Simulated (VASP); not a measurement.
# SrPd (Cmcm) in VASP: single point with r2SCAN

Aim: the single point of SrPd with r2SCAN.

All numbers are computed with VASP 6.6.1; they aren't measurements. Logs are shortened: lines on timing, memory, paths and dates and some standing lists are left out, and cuts for length are marked.

## (1) The cell of the first run

The structure is orthorhombic, space group Cmcm (No. 63). Conventional cell: a = 4.252 Å, b = 11.339 Å, c = 4.522 Å, α = 90.00°, β = 90.00°, γ = 90.00°. Within 4.3 Å of Sr (site symmetry m2m) lie 7 Pd at 3.19 to 3.29 Å and 8 Sr at 3.89 to 4.25 Å. Within 3.7 Å of Pd (site symmetry m2m) lie 2 Pd at 2.77 Å and 7 Sr at 3.19 to 3.29 Å.

## (2) Single point, r2SCAN

Input file POSCAR:

```
SrPd
1.0
    2.1261644650     -5.6696848400      0.0000000000
    2.1261644650      5.6696848400      0.0000000000
    0.0000000000      0.0000000000      4.5218371500
Sr Pd
2 2
Direct
    0.8606865500      0.1393134500      0.7500000000
    0.1393134500      0.8606865500      0.2500000000
    0.5705917200      0.4294082800      0.7500000000
    0.4294082800      0.5705917200      0.2500000000
```

Input file INCAR.step1:

```
SYSTEM = SrPd
PREC     = Accurate       ! precision mode
ENCUT    = 520            ! plane-wave cutoff, eV
ISMEAR   = 0              ! smearing method
SIGMA    = 0.1            ! smearing width, eV
LREAL    = .False.        ! projectors in reciprocal space
LASPH    = .True.         ! aspherical terms in the spheres
NELM     = 80             ! most SCF steps
NBANDS   = 28             ! bands
GGA      = PE             ! functional
ALGO     = Normal         ! electronic algorithm
EDIFF    = 1E-4           ! SCF threshold, eV
LWAVE    = .True.         ! write WAVECAR
LCHARG   = .False.        ! write CHGCAR
```

Input file INCAR.step2:

```
SYSTEM = SrPd
PREC     = Accurate       ! precision mode
ENCUT    = 520            ! plane-wave cutoff, eV
EDIFF    = 1E-6           ! SCF threshold, eV
ISMEAR   = 0              ! smearing method
SIGMA    = 0.1            ! smearing width, eV
LREAL    = .False.        ! projectors in reciprocal space
LASPH    = .True.         ! aspherical terms in the spheres
NELM     = 80             ! most SCF steps
ALGO     = Normal         ! electronic algorithm
ISIF     = 2              ! what is computed and relaxed
LWAVE    = .False.        ! write WAVECAR
LCHARG   = .False.        ! write CHGCAR
METAGGA  = R2SCAN         ! meta-GGA
LMIXTAU  = .True.       
NBANDS   = 28             ! bands
ISTART   = 1
```

Input file KPOINTS:

```
Automatic mesh
0
Gamma
  8 8 8
  0 0 0
```

Potentials or basis: VASP PAW PBE potentials, release 64 (Sr_sv, Pd).

Run with:

```sh
$ cat potpaw_PBE.64/Sr_sv/POTCAR potpaw_PBE.64/Pd/POTCAR > POTCAR
$ cp INCAR.step1 INCAR
$ mpirun -np 1 vasp_std > vasp.out
$ cp INCAR.step2 INCAR
$ mpirun -np 1 vasp_std > vasp.out
```

OUTCAR:

```text
SYSTEM = SrPd
   PREC = Accurate
   ENCUT = 520
   EDIFF = 1E-6
   ISMEAR = 0
   LREAL = .False.
   LASPH = .True.
   NELM = 80
   ISIF = 2
   METAGGA = R2SCAN
   ISTART = 1

 ion  position               nearest neighbor table
   1  0.861  0.139  0.750-   3 3.19   3 3.19   4 3.20   4 3.20   4 3.20   4 3.20   3 3.29   2 3.89
                             2 3.89   2 3.99   2 3.99   2 3.99   2 3.99
   2  0.139  0.861  0.250-   4 3.19   4 3.19   3 3.20   3 3.20   3 3.20   3 3.20   4 3.29   1 3.89
                             1 3.89   1 3.99   1 3.99   1 3.99   1 3.99
   3  0.571  0.429  0.750-   4 2.77   4 2.77   1 3.19   1 3.19   2 3.20   2 3.20   2 3.20   2 3.20
                             1 3.29
   4  0.429  0.571  0.250-   3 2.77   3 2.77   2 3.19   2 3.19   1 3.20   1 3.20   1 3.20   1 3.20
                             2 3.29

  LATTYP: Found a base centered orthorhombic cell.
 ALAT       =     4.2523289300
 B/A-ratio  =     2.6666257166
 C/A-ratio  =     1.0633789682

  Lattice vectors:

 A1 = (   2.1261644650,  -5.6696848400,   0.0000000000)
 A2 = (   2.1261644650,   5.6696848400,   0.0000000000)
 A3 = (   0.0000000000,   0.0000000000,   4.5218371500)

Analysis of symmetry for initial positions (statically):
=====================================================================
 Subroutine PRICEL returns:
 Original cell was already a primitive cell.

 Routine SETGRP: Setting up the symmetry group for a
 base centered orthorhombic supercell.

 Subroutine GETGRP returns: Found  8 space group operations
 (whereof  4 operations were pure point group operations)
 out of a pool of  8 trial point group operations.

The static configuration has the point symmetry C_2h.
 The point group associated with its full space group is D_2h.

Analysis of symmetry for dynamics (positions and initial velocities):
=====================================================================
 Subroutine PRICEL returns:
 Original cell was already a primitive cell.

 Routine SETGRP: Setting up the symmetry group for a
 base centered orthorhombic supercell.

 Subroutine GETGRP returns: Found  8 space group operations
 (whereof  4 operations were pure point group operations)
 out of a pool of  8 trial point group operations.

The dynamic configuration has the point symmetry C_2h.
 The point group associated with its full space group is D_2h.

 Subroutine INISYM returns: Found  8 space group operations
 (whereof  4 operations are pure point group operations),
 and found     1 'primitive' translations

----------------------------------------------------------------------------------------

[... 95 lines left out ...]
   NELM   =     80;   NELMIN=  2; NELMDL=  0     # of ELM steps
   EDIFF  = 0.1E-05   stopping-criterion for ELM
   LREAL  =      F    real-space projection
   EDIFFG = 0.1E-04   stopping-criterion for IOM
   NSW    =      0    number of steps for IOM
   IBRION =     -1    ionic relax: 0-MD 1-quasi-New 2-CG
   NFREE  =      0    steps in history (QN), initial steepest desc. (CG)
   ISIF   =      2    stress and relaxation
   ISYM   =      2    0-nonsym 1-usesym 2-fastsym
   POTIM  = 0.5000    time-step for ionic-motion
   TEBEG  =    0.0;   TEEND  =   0.0 temperature during run
   PSTRESS=    0.0 pullay stress
   NELECT =      40.0000    total number of electrons
   NUPDOWN=      -1.0000    fix difference up-down
   EMIN   =  10.00;   EMAX   =-10.00  energy-range for DOS
   EFERMI =   0.00;   METHOD = LEGACY
   ISMEAR =     0;   SIGMA  =   0.10  broadening in eV -4-tet -1-fermi 0-gaus
   EFERMI_NEDOS =   21; number of points for ismear=-14 and -15
   IALGO  =     38    algorithm
   IMIX   =      4    mixing-type and parameters
     AMIX     =   0.40;   BMIX     =  1.00
     AMIX_MAG =   1.60;   BMIX_MAG =  1.00
  volume/ion in A,a.u.               =      27.25       183.92
  Fermi-wavevector in a.u.,A,eV,Ry     =   1.172001  2.214760 18.688772  1.373586
  Thomas-Fermi vector in A             =   2.308436
   LORBIT       =      0    0 simple, 1 ext, 2 COOP (PROOUT), +10 PAW based schemes
   METAGGA = R2SCAN    functional components
   LHFCALC =     F    Hartree Fock is set to
   AEXX    =    0.0000 exact exchange contribution
   IVDW    =     0    specifies the selected vdW correction
   LEPSILON=     F    determine dielectric tensor
   LRPA    =     F    only Hartree local field effects (RPA)
 non-spin polarized calculation
 Gauss-broadening in eV      SIGMA  =   0.10
  energy-cutoff  :      520.00
  volume of cell :      109.02
 maximum number of plane-waves:      2965
 NGX is ok and might be reduce to    48
   NGX = 23   NGY = 23   NGZ = 17

 number of electron      39.9999997 magnetization

 Free energy of the ion-electron system (eV)
  ---------------------------------------------------
  ext. energy  EPLUGINS =         0.00000000
  ---------------------------------------------------
  free energy    TOTEN  =       -78.53539872 eV

  energy without entropy =      -78.53057055  energy(sigma->0) =      -78.53298463

 E-fermi :   4.1048     XC(G=0): -10.1952

 val. band max:        4.0936316675   @ k =   0.0000   0.0000   0.2500
 cond. band min:       4.1163787032   @ k =  -0.3750   0.2500   0.3750
 fundamental gap:      0.0227470357
 Fermi energy:         4.1047984275

 k-point     1 :       0.0000    0.0000    0.0000
  band No.  band energies     occupation
      1     -32.4709      2.00000
      2     -32.4289      2.00000
      3     -14.0762      2.00000
      4     -13.9624      2.00000
      5     -13.8393      2.00000
      6     -13.7880      2.00000
[... 733 lines left out ...]
     27       9.2607      0.00000
     28       9.7141      0.00000

 [... further k-points ...]
[... 5 lines left out ...]
  --------------------------------------------------------------------------------------
  -------------------------------------------------------------------------------------
  Total       -0.0133363      0.0003136      0.0308117      0.0000000      0.0000000      0.0000000
  in kB       -0.1959951      0.0046092      0.4528203      0.0000000      0.0000000      0.0000000
  external PRESSURE =       0.0871448 kB  Pullay stress =       0.0000000 kB

 VOLUME and BASIS-vectors are now :
 -----------------------------------------------------------------------------
  energy-cutoff  :      520.00
  volume of cell :      109.02
      direct lattice vectors                 reciprocal lattice vectors
     2.126164465 -5.669684840  0.000000000     0.235165251 -0.088188323  0.000000000
     2.126164465  5.669684840  0.000000000     0.235165251  0.088188323  0.000000000
     0.000000000  0.000000000  4.521837150     0.000000000  0.000000000  0.221149052

 POSITION                                       TOTAL-FORCE (eV/Angst)
 -----------------------------------------------------------------------------------
      2.12616     -4.08996      3.39138         0.000000     -0.006102     -0.000000
      2.12616      4.08996      1.13046         0.000000      0.006102     -0.000000
      2.12616     -0.80047      3.39138         0.000000     -0.000136     -0.000000
      2.12616      0.80047      1.13046         0.000000      0.000136      0.000000
 -----------------------------------------------------------------------------------
    total drift:                                0.000000     -0.000000     -0.000000

  FREE ENERGIE OF THE ION-ELECTRON SYSTEM (eV)
  ---------------------------------------------------
  free  energy   TOTEN  =       -78.5353987231 eV

  energy  without entropy=      -78.5305705450  energy(sigma->0) =      -78.53298463
```

OSZICAR.step1:

```text
N       E                     dE             d eps       ncg     rms          rms(c)
DAV:   1     0.247547534017E+03    0.24755E+03   -0.19504E+04  5880   0.132E+03
DAV:   2    -0.397015046872E+00   -0.24794E+03   -0.23809E+03  6468   0.303E+02
DAV:   3    -0.157202838608E+02   -0.15323E+02   -0.15179E+02  9320   0.604E+01
DAV:   4    -0.163545752843E+02   -0.63429E+00   -0.63268E+00  8036   0.106E+01
DAV:   5    -0.163730231520E+02   -0.18448E-01   -0.18446E-01  8264   0.149E+00    0.244E+01
DAV:   6    -0.161412691520E+02    0.23175E+00   -0.36809E-01  6624   0.342E+00    0.141E+01
DAV:   7    -0.160810617081E+02    0.60207E-01   -0.22954E-01  6904   0.252E+00    0.176E+00
DAV:   8    -0.160817385839E+02   -0.67688E-03   -0.96551E-02  8028   0.153E+00    0.691E-01
DAV:   9    -0.160790537393E+02    0.26848E-02   -0.12883E-02  6736   0.633E-01    0.233E-01
DAV:  10    -0.160793040438E+02   -0.25030E-03   -0.14952E-03  7912   0.181E-01    0.163E-01
DAV:  11    -0.160793372739E+02   -0.33230E-04   -0.12599E-04  4944   0.723E-02
   1 F= -.16079337E+02 E0= -.16076228E+02  d E =-.621873E-02
```

Wall time 15 min (1 thread of Intel Xeon Platinum 8488C (Sapphire Rapids), shared host); peak memory 0.5 GiB.

What came out:

```
Free energy            : -78.5354 eV
Pressure               : 0.0 GPa
Largest force          : 0.006 eV/Å
Band gap on the k mesh : zero (filled and empty bands overlap)
```

Forces on the atoms (eV/Å):
```
Sr   0.000 -0.006  0.000
Sr   0.000  0.006  0.000
Pd   0.000  0.000  0.000
Pd   0.000  0.000  0.000
```

Caveat: the PAW data sets were made with another functional, which shifts forces and pressure a little.

The gap in the log of VASP goes by the Fermi energy; the results here count the filled bands.